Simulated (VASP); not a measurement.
# LaNi2P2: cell size against the level of theory, part 2 of 3

Which functional gives the lattice of LaNi2P2 as experiment finds it, and is a dearer one worth its cost? The start is a cell from a database of measured crystal structures.

VASP 6.6.1, plane waves and PAW; the level of theory is named at each step.

Still holding for the runs below: The k-mesh is coarse for a metal.

So far. Step 2 (Relaxation with PBEsol): It ends with a largest force of 0.006 eV/Å and a pressure of -0.08 GPa. The volume lies -3.6 % from that of the database's start, which holds the thermal and zero-point expansion of its experiment. The conventional cell has a = 3.968 and c = 9.469 Å.

### 3. Relaxation with LDA

This step: LDA, spin-polarised from a ferromagnetic start; plane waves and PAW (La, Ni, P) (VASP 6.6.1).

LDA, the lowest rung, knows the local density alone.

INCAR reads:

```
SYSTEM = LaNi2P2
PREC = Accurate
ENCUT = 520
EDIFF = 1E-06
NELM = 150
ISMEAR = -1
SIGMA = 0.05
LREAL = .FALSE.
ALGO = Normal
GGA = CA
NBANDS = 31
ISPIN = 2
MAGMOM = 0 1 1 0 0
LASPH = .TRUE.
LMAXMIX = 6
AMIX = 0.2
BMIX = 1E-04
AMIX_MAG = 0.8
BMIX_MAG = 1E-04
LORBIT = 11
LWAVE = .FALSE.
LCHARG = .FALSE.
KPAR = 2
IBRION = 2
NSW = 60
ISIF = 3
EDIFFG = -0.01
```

POSCAR reads:

```
LaNi2P2
1.0
   -4.0070000000      0.0000000000      0.0000000000
    0.0000000000      4.0070000000      0.0000000000
    2.0035000000     -2.0035000000     -4.8160000000
La Ni P
1 2 2
Direct
    0.0000000000      0.0000000000      0.0000000000
    0.7500000000      0.2500000000      0.5000000000
    0.2500000000      0.7500000000      0.5000000000
    0.6240000000      0.6240000000      0.2480000000
    0.3760000000      0.3760000000      0.7520000000
```

KPOINTS reads:

```
Automatic mesh
0
Gamma
6 6 6
0 0 0
```

PAW data sets: La, Ni and P (PBE family, release 64).

Run with:

```console
$ mpirun -np 2 vasp_std
```

Output:

```text
[banner, memory and clock lines left out]
running    2 mpi-ranks, on    1 nodes
 distrk:  each k-point on    1 cores,    2 groups
 distr:  one band on    1 cores,    1 groups

 POSCAR found type information on POSCAR LaNiP
 POSCAR found :  3 types and       5 ions
 [... a notice as in an earlier step ...]

 LDA part: xc-table for (Slater(with rela. corr.)+CA(PZ))
 , standard interpolation
 POSCAR, INCAR and KPOINTS ok, starting setup
 FFT: planning ... GRIDC
 FFT: planning ... GRID_SOFT
 FFT: planning ... GRID
 WAVECAR not read
 entering main loop
       N       E                     dE             d eps       ncg     rms          rms(c)
DAV:   1     0.287558434001E+03    0.28756E+03   -0.16008E+04  4032   0.188E+03
DAV:   2     0.391345519039E+01   -0.28364E+03   -0.25812E+03  3911   0.309E+02
DAV:   3    -0.371297836634E+02   -0.41043E+02   -0.37631E+02  4469   0.132E+02
DAV:   4    -0.408196971789E+02   -0.36899E+01   -0.36161E+01  6689   0.376E+01
DAV:   5    -0.409584422331E+02   -0.13875E+00   -0.13833E+00  5694   0.701E+00    0.267E+01
DAV:   6    -0.439838930842E+02   -0.30255E+01   -0.13684E+02  6462   0.143E+02    0.278E+01
DAV:   7    -0.370504483611E+02    0.69334E+01   -0.23890E+01  5592   0.690E+01    0.110E+01
DAV:   8    -0.362102902485E+02    0.84016E+00   -0.86906E+00  7136   0.262E+01    0.550E+00
DAV:   9    -0.362468512584E+02   -0.36561E-01   -0.20260E+00  6515   0.860E+00    0.250E+00
DAV:  10    -0.362085764810E+02    0.38275E-01   -0.17614E-01  6680   0.379E+00    0.144E+00
DAV:  11    -0.361909036960E+02    0.17673E-01   -0.49523E-02  6819   0.192E+00    0.707E-01
DAV:  12    -0.361890982218E+02    0.18055E-02   -0.10800E-02  6917   0.827E-01    0.301E-01
DAV:  13    -0.361889179192E+02    0.18030E-03   -0.15653E-03  6274   0.295E-01    0.124E-01
DAV:  14    -0.361888652728E+02    0.52646E-04   -0.18380E-04  6345   0.118E-01    0.680E-02
DAV:  15    -0.361888587068E+02    0.65660E-05   -0.40380E-05  6530   0.538E-02    0.257E-02
DAV:  16    -0.361888585731E+02    0.13368E-06   -0.52549E-06  4962   0.187E-02
   1 F= -.36188859E+02 E0= -.36180317E+02  d E =-.361889E+02  mag=     0.0000
 curvature:   0.00 expect dE= 0.000E+00 dE for cont linesearch  0.000E+00
 trial: gam= 0.00000 g(F)=  0.919E-01 g(S)=  0.501E+00 ort = 0.000E+00 (trialstep = 0.100E+01)
 search vector abs. value=  0.593E+00
 bond charge predicted
       N       E                     dE             d eps       ncg     rms          rms(c)
DAV:   1    -0.454702337492E+02   -0.92814E+01   -0.12780E+02  4399   0.115E+02    0.326E+01
DAV:   2    -0.437071922278E+02    0.17630E+01   -0.12998E+02  6280   0.141E+02    0.193E+01
DAV:   3    -0.372056338453E+02    0.65016E+01   -0.18635E+01  5397   0.724E+01    0.638E+00
DAV:   4    -0.366711502253E+02    0.53448E+00   -0.83470E+00  7018   0.221E+01    0.577E+00
DAV:   5    -0.362319799986E+02    0.43917E+00   -0.22932E+00  6529   0.143E+01    0.172E+00
DAV:   6    -0.362266842359E+02    0.52958E-02   -0.19996E-01  6182   0.279E+00    0.138E+00
DAV:   7    -0.362056868995E+02    0.20997E-01   -0.55727E-02  6064   0.176E+00    0.711E-01
DAV:   8    -0.362042647994E+02    0.14221E-02   -0.97935E-03  6895   0.854E-01    0.374E-01
DAV:   9    -0.362043039281E+02   -0.39129E-04   -0.36633E-03  5035   0.451E-01    0.146E-01
DAV:  10    -0.362044435795E+02   -0.13965E-03   -0.12377E-03  7033   0.292E-01    0.116E-01
DAV:  11    -0.362043806132E+02    0.62966E-04   -0.14803E-04  6431   0.128E-01    0.691E-02
DAV:  12    -0.362043673050E+02    0.13308E-04   -0.72917E-05  7002   0.802E-02    0.316E-02
DAV:  13    -0.362043628154E+02    0.44896E-05   -0.26097E-05  5823   0.488E-02    0.101E-02
DAV:  14    -0.362043626986E+02    0.11677E-06   -0.11754E-05  6662   0.308E-02    0.493E-03
DAV:  15    -0.362043626347E+02    0.63945E-07   -0.11441E-06  2801   0.110E-02
   2 F= -.36204363E+02 E0= -.36198821E+02  d E =-.155041E-01  mag=     0.0000
[... from here on, the cycles between the ionic steps are left out ...]
   3 F= -.36355672E+02 E0= -.36348833E+02  d E =-.166814E+00  mag=    -0.0000
   4 F= -.36355669E+02 E0= -.36348860E+02  d E =-.166810E+00  mag=     0.0000
   5 F= -.36375478E+02 E0= -.36369350E+02  d E =-.198094E-01  mag=    -0.0000
   6 F= -.36380500E+02 E0= -.36374558E+02  d E =-.248315E-01  mag=    -0.0000
   7 F= -.36380511E+02 E0= -.36374570E+02  d E =-.248423E-01  mag=    -0.0000
   8 F= -.36380584E+02 E0= -.36374460E+02  d E =-.731940E-04  mag=     0.0000
   9 F= -.36380809E+02 E0= -.36374768E+02  d E =-.297934E-03  mag=     0.0000
  10 F= -.36380807E+02 E0= -.36374777E+02  d E =-.295365E-03  mag=    -0.0000
  11 F= -.36380916E+02 E0= -.36374834E+02  d E =-.109146E-03  mag=     0.0000
  12 F= -.36380948E+02 E0= -.36374808E+02  d E =-.141714E-03  mag=    -0.0000
  13 F= -.36380893E+02 E0= -.36374673E+02  d E =0.551401E-04  mag=     0.0000
 trial-energy change:    0.000055  1 .order    0.000027   -0.000080    0.000134
 step:   0.2706(harm=  0.4340)  dis= 0.00020  next Energy=   -36.380957 (dE=-0.898E-05)
 bond charge predicted
       N       E                     dE             d eps       ncg     rms          rms(c)
DAV:   1    -0.363818484598E+02   -0.95475E-03   -0.15497E-02  5088   0.155E+00    0.272E-01
DAV:   2    -0.363814130057E+02    0.43545E-03   -0.74176E-03  6119   0.122E+00    0.139E-01
DAV:   3    -0.363810720780E+02    0.34093E-03   -0.12788E-03  6233   0.507E-01    0.718E-02
DAV:   4    -0.363809670361E+02    0.10504E-03   -0.47551E-04  6502   0.178E-01    0.281E-02
DAV:   5    -0.363809567143E+02    0.10322E-04   -0.62951E-05  6186   0.979E-02    0.158E-02
DAV:   6    -0.363809531321E+02    0.35822E-05   -0.29110E-05  5868   0.574E-02    0.110E-02
DAV:   7    -0.363809522514E+02    0.88070E-06   -0.56604E-06  5028   0.295E-02
  14 F= -.36380952E+02 E0= -.36374791E+02  d E =-.390847E-05  mag=    -0.0000
 curvature:  -0.46 expect dE=-0.571E-05 dE for cont linesearch -0.589E-10
 trial: gam=-0.00643 g(F)=  0.730E-05 g(S)=  0.512E-05 ort = 0.140E-06 (trialstep = 0.983E+00)
 search vector abs. value=  0.124E-04
 reached required accuracy - stopping structural energy minimisation
```

It took 9.8 min on 2 MPI ranks of Intel Xeon 6975P-C (Granite Rapids), shared host; peak memory 0.5 GiB; 16 min of CPU time.

OUTCAR, selected parts (step 3):

```text
The static configuration has the point symmetry D_4h.

 Found     30 irreducible k-points:

   NELECT =      41.0000    total number of electrons

 E-fermi :  10.7460

 spin component 1
 k-point     1 :       0.0000    0.0000    0.0000
  band No.  band energies     occupation
    ...
     16       8.9345      1.00000
     17       8.9345      1.00000
     18       9.0224      1.00000
     19       9.5576      1.00000
     20       9.7961      1.00000
     21      11.0018      0.00596
     22      11.0018      0.00596
     23      12.5433      0.00000
     24      13.5479      0.00000
     25      13.7391      0.00000
    ...

 k-point     2 :       0.1667    0.0000    0.0000
  band No.  band energies     occupation
    ...
     17       8.8684      1.00000
     18       8.9373      1.00000
     19       9.6743      1.00000
     20       9.9598      1.00000
     21      10.6899      0.75417
     22      11.2908      0.00002
     23      12.9659      0.00000
     24      13.5347      0.00000
     25      13.7102      0.00000
     26      13.7457      0.00000
    ...

 k-point     3 :       0.3333    0.0000    0.0000
  band No.  band energies     occupation
    ...
     16       8.5763      1.00000
     17       8.6222      1.00000
     18       8.9194      1.00000
     19       9.9825      1.00000
     20      10.0539      1.00000
     21      10.8810      0.06290
     22      12.2617      0.00000
     23      12.5470      0.00000
     24      13.4470      0.00000
     25      13.4532      0.00000
    ...

 k-point     4 :       0.5000    0.0000    0.0000
  band No.  band energies     occupation
    ...
     15       8.3365      1.00000
     16       8.4217      1.00000
     17       8.5673      1.00000
     18       8.9108      1.00000
     19       9.8673      1.00000
     20      10.8925      0.05071
     21      11.2843      0.00002
     22      11.4392      0.00000
     23      12.9368      0.00000
     24      13.1155      0.00000
    ...

  Total        0.0123579      0.0123579     -0.0150158      0.0000000      0.0000000      0.0000000
  in kB        0.2702912      0.2702912     -0.3284247      0.0000000      0.0000000      0.0000000
  external PRESSURE =       0.0707192 kB  Pullay stress =       0.0000000 kB

  energy-cutoff  :      520.00
  volume of cell :       73.25
      direct lattice vectors                 reciprocal lattice vectors
    -3.943985870  0.000000000 -0.000000000    -0.253550604  0.000000000 -0.106173679
     0.000000000  3.943985870  0.000000000     0.000000000  0.253550604 -0.106173679
     1.971992935 -1.971992935 -4.709265074     0.000000000  0.000000000 -0.212347359

 POSITION                                       TOTAL-FORCE (eV/Angst)
 -----------------------------------------------------------------------------------
      0.00000      0.00000      0.00000        -0.000000     -0.000000      0.000000
     -1.97199      0.00000     -2.35463        -0.000000      0.000000     -0.000000
      0.00000      1.97199     -2.35463         0.000000     -0.000000      0.000000
     -1.97199      1.97199     -1.23757         0.000000     -0.000000     -0.008699
      0.00000     -0.00000     -3.47170        -0.000000      0.000000      0.008699
 -----------------------------------------------------------------------------------
    total drift:                                0.000000      0.000000     -0.000000

  FREE ENERGIE OF THE ION-ELECTRON SYSTEM (eV)
  ---------------------------------------------------
  free  energy   TOTEN  =       -36.3809522514 eV

  energy  without entropy=      -36.3686298712  energy(sigma->0) =      -36.37479106

 total charge
# of ion       s       p       d       f       tot
--------------------------------------------------
    1        2.046   5.632   0.863   0.189   8.730
    2        0.477   0.592   8.526   0.000   9.595
    3        0.477   0.592   8.526   0.000   9.595
    4        1.006   1.450   0.000   0.000   2.456
    5        1.006   1.450   0.000   0.000   2.456
--------------------------------------------------
tot          5.012   9.715  17.916   0.189  32.831

 magnetization (x)
# of ion       s       p       d       f       tot
--------------------------------------------------
    1       -0.000  -0.000  -0.000  -0.000  -0.000
    2       -0.000  -0.000   0.000   0.000  -0.000
    3       -0.000  -0.000   0.000   0.000  -0.000
    4        0.000   0.000   0.000   0.000   0.000
    5        0.000   0.000   0.000   0.000   0.000
--------------------------------------------------
tot         -0.000  -0.000  -0.000  -0.000  -0.000

[... 8 parts as in an earlier step ...]

[... 4 further parts left out ...]
```

The PAW data sets were made with PBE, though LDA sets exist; this is a small mismatch.

Relaxation path:

```
step  energy less that of the first step (eV)  largest force (eV/Å)  pressure (GPa)  volume (Å³)
   1                                   0.0000                0.9760           -8.62        77.33
   2                                  -0.0155                0.1040           12.46        68.38
   3                                  -0.1668                0.5034            0.74        72.50
   4                                  -0.1668                0.4912            0.99        72.40
   5                                  -0.1866                0.2088            0.57        72.75
   6                                  -0.1916                0.0038            0.37        73.03
   7                                  -0.1917                0.0053            0.38        73.04
   8                                  -0.1917                0.0347           -0.49        73.42
   9                                  -0.1919                0.0167           -0.12        73.25
  10                                  -0.1919                0.0134           -0.05        73.23
  11                                  -0.1921                0.0102            0.06        73.23
  12                                  -0.1921                0.0069            0.11        73.22
  13                                  -0.1920                0.0103           -0.14        73.34
  14                                  -0.1921                0.0087            0.01        73.25
```

```
conventional cell, symmetrised  before  after  change
                         a (Å)   4.007  3.944  -1.6 %
                         b (Å)   4.007  3.944  -1.6 %
                         c (Å)   9.632  9.419  -2.2 %
              volume (Å³/atom)   15.47  14.65  -5.3 %
```

The atoms that moved most (Å, as changes of fractional coordinates times the final cell):

```
atom     dx     dy      dz  length
  P5  0.000  0.000   0.070   0.070
  P4  0.000  0.000  -0.070   0.070
```

Final coordinates:

```cif
data_structure
_symmetry_space_group_name_H-M 'P 1'
_symmetry_Int_Tables_number 1
_cell_length_a 3.9440
_cell_length_b 3.9440
_cell_length_c 5.4731
_cell_angle_alpha 111.119
_cell_angle_beta 111.119
_cell_angle_gamma 90.000
_cell_volume 73.25
loop_
_atom_site_label
_atom_site_type_symbol
_atom_site_fract_x
_atom_site_fract_y
_atom_site_fract_z
_atom_site_occupancy
La1 La 0.00000 0.00000 0.00000 1
Ni2 Ni 0.75000 0.25000 0.50000 1
Ni3 Ni 0.25000 0.75000 0.50000 1
P4 P 0.63140 0.63140 0.26279 1
P5 P 0.36860 0.36860 0.73721 1
```

Numbers from this step:

```yaml
free_energy_toten: -36.38 eV
energy_at_zero_smearing: -36.37 eV
fermi_energy: 10.75 eV
pressure: 0.007072 GPa
scf_cycles_over_all_ionic_steps: 122
```

It ends at 14.65 Å³/atom, -5.3 % from the start, with 0.01 GPa left. The conventional cell has a = 3.944 and c = 9.419 Å.

### 4. Relaxation with PBE

This step: PBE, spin-polarised from a ferromagnetic start; plane waves and PAW (La, Ni, P) (VASP 6.6.1).

PBE, the usual starting point, adds the gradient of the density.

INCAR, as its differences from that of step 3:

```diff
@@ -9,3 +9,3 @@
 ALGO = Normal
-GGA = CA
+GGA = PE
 NBANDS = 31
```

POSCAR is that of step 3.

KPOINTS is that of step 3.

Run with:

```console
$ mpirun -np 2 vasp_std
```

Output:

```text
[banner, memory and clock lines left out]
running    2 mpi-ranks, on    1 nodes
[...]
LDA part: xc-table for (Slater+PW92), standard interpolation
 POSCAR, INCAR and KPOINTS ok, starting setup
[...]
entering main loop
       N       E                     dE             d eps       ncg     rms          rms(c)
DAV:   1     0.292811823416E+03    0.29281E+03   -0.16040E+04  4032   0.188E+03
DAV:   2     0.876804413334E+01   -0.28404E+03   -0.25817E+03  3888   0.308E+02
DAV:   3    -0.321909555605E+02   -0.40959E+02   -0.37639E+02  4479   0.131E+02
DAV:   4    -0.358547215445E+02   -0.36638E+01   -0.35882E+01  6718   0.374E+01
[...]
DAV:  14    -0.316059000684E+02    0.83589E-04   -0.49785E-04  6538   0.222E-01    0.780E-02
DAV:  15    -0.316059066802E+02   -0.66118E-05   -0.11292E-04  6859   0.799E-02    0.378E-02
DAV:  16    -0.316059073236E+02   -0.64340E-06   -0.84735E-06  5628   0.219E-02
   1 F= -.31605907E+02 E0= -.31597345E+02  d E =-.316059E+02  mag=    -0.0004
[... from here on, the cycles between the ionic steps are left out ...]
   2 F= -.31637209E+02 E0= -.31629608E+02  d E =-.313021E-01  mag=     0.0000
   3 F= -.31642358E+02 E0= -.31635128E+02  d E =-.364509E-01  mag=    -0.0000
   4 F= -.31647279E+02 E0= -.31639460E+02  d E =-.492109E-02  mag=    -0.0000
   5 F= -.31648982E+02 E0= -.31641392E+02  d E =-.662372E-02  mag=    -0.0000
   6 F= -.31648982E+02 E0= -.31641382E+02  d E =-.662343E-02  mag=     0.0000
   7 F= -.31649509E+02 E0= -.31641844E+02  d E =-.527827E-03  mag=     0.0000
   8 F= -.31649574E+02 E0= -.31641881E+02  d E =-.592612E-03  mag=    -0.0000
   9 F= -.31649577E+02 E0= -.31641879E+02  d E =-.595205E-03  mag=     0.0000
  10 F= -.31649685E+02 E0= -.31641927E+02  d E =-.108320E-03  mag=     0.0000
  11 F= -.31649703E+02 E0= -.31641907E+02  d E =-.126226E-03  mag=    -0.0000
[...]
reached required accuracy - stopping structural energy minimisation
```

It took 7.5 min on 2 MPI ranks; peak memory 0.64 GiB; 13 min of CPU time.

Parts of OUTCAR (step 4):

```text
  Total       -0.0112313     -0.0112313     -0.0074470      0.0000000      0.0000000      0.0000000
  in kB       -0.2319689     -0.2319689     -0.1538094      0.0000000      0.0000000      0.0000000
  external PRESSURE =      -0.2059157 kB  Pullay stress =       0.0000000 kB

 POSITION                                       TOTAL-FORCE (eV/Angst)
 -----------------------------------------------------------------------------------
      2.00772     -2.00772     -4.81109         0.000000     -0.000000      0.000000
     -2.00772      0.00000     -2.40554         0.000000      0.000000     -0.000000
      0.00000      2.00772     -2.40554        -0.000000     -0.000000      0.000000
     -2.00772      2.00772     -1.26341         0.000000     -0.000000      0.000198
      0.00000     -0.00000     -3.54768         0.000000     -0.000000     -0.000198
 -----------------------------------------------------------------------------------
    total drift:                                0.000000      0.000000     -0.000000

  FREE ENERGIE OF THE ION-ELECTRON SYSTEM (eV)
  ---------------------------------------------------
  free  energy   TOTEN  =       -31.6497030360 eV

  energy  without entropy=      -31.6341113027  energy(sigma->0) =      -31.64190717

 magnetization (x)
# of ion       s       p       d       f       tot
--------------------------------------------------
    1        0.000  -0.000  -0.000   0.000  -0.000
    2        0.000   0.000  -0.000   0.000  -0.000
    3        0.000   0.000  -0.000   0.000  -0.000
    4       -0.000   0.000   0.000   0.000   0.000
    5       -0.000   0.000   0.000   0.000   0.000
--------------------------------------------------
tot          0.000   0.000  -0.000   0.000  -0.000

[... 2 parts as in an earlier step ...]

[... 2 further parts left out ...]
[key lines of the parts left out:]
E-fermi :  10.2657
```

The steps of the relaxation:

```
step  energy less that of the first step (eV)  largest force (eV/Å)  pressure (GPa)  volume (Å³)
   1                                   0.0000                0.6591           -0.52        77.33
   2                                  -0.0313                0.2999            0.73        76.77
   3                                  -0.0365                0.1025            1.62        76.46
   4                                  -0.0414                0.0360           -1.02        78.14
   5                                  -0.0431                0.0546           -0.14        77.55
   6                                  -0.0431                0.0543           -0.23        77.57
   7                                  -0.0436                0.0097            0.01        77.56
   8                                  -0.0437                0.0082            0.01        77.56
   9                                  -0.0437                0.0106            0.01        77.56
  10                                  -0.0438                0.0046            0.08        77.57
  11                                  -0.0438                0.0002           -0.02        77.57
```

```
conventional cell, symmetrised  before  after  change
                         a (Å)   4.007  4.015  +0.2 %
                         b (Å)   4.007  4.015  +0.2 %
                         c (Å)   9.632  9.622  -0.1 %
              volume (Å³/atom)   15.47  15.51  +0.3 %
```

The atoms that moved most (Å, as changes of fractional coordinates times the final cell):

```
atom     dx     dy      dz  length
  P4  0.000  0.000  -0.070   0.070
  P5  0.000  0.000   0.070   0.070
```

Final coordinates:

```xyz
5
Lattice="-4.0154 0.0000 0.0000 0.0000 4.0154 0.0000 2.0077 -2.0077 -4.8111" Properties=species:S:1:pos:R:3 pbc="T T T"
La    0.0000    0.0000    0.0000
Ni   -2.0077    0.0000   -2.4055
Ni    0.0000    2.0077   -2.4055
P    -2.0077    2.0077   -1.2634
P     0.0000    0.0000   -3.5477
```

It ends at 15.51 Å³/atom, +0.3 % from the start, with -0.02 GPa left. The conventional cell has a = 4.015 and c = 9.622 Å.

[end of part 2 of 3]

[Lines on the potential files, build, host, timing and source positions are cut from VASP's logs without a mark.]

[Logs are printed without paths, hosts, clocks, repeated set-up lines and the standing remarks that a program may print on its own settings, such as how far it seeks lower states.]

[Hosts, paths, dates, database ids (printed as entryN), source tags and the programs' standing remarks are cut or masked in the printed files.]

[A measured line is paired with the nearest computed mode of its activity, which favours agreement.]

[In band tables of VASP the shares of atoms and orbitals are scaled to a sum of 1 inside the atoms' spheres.]
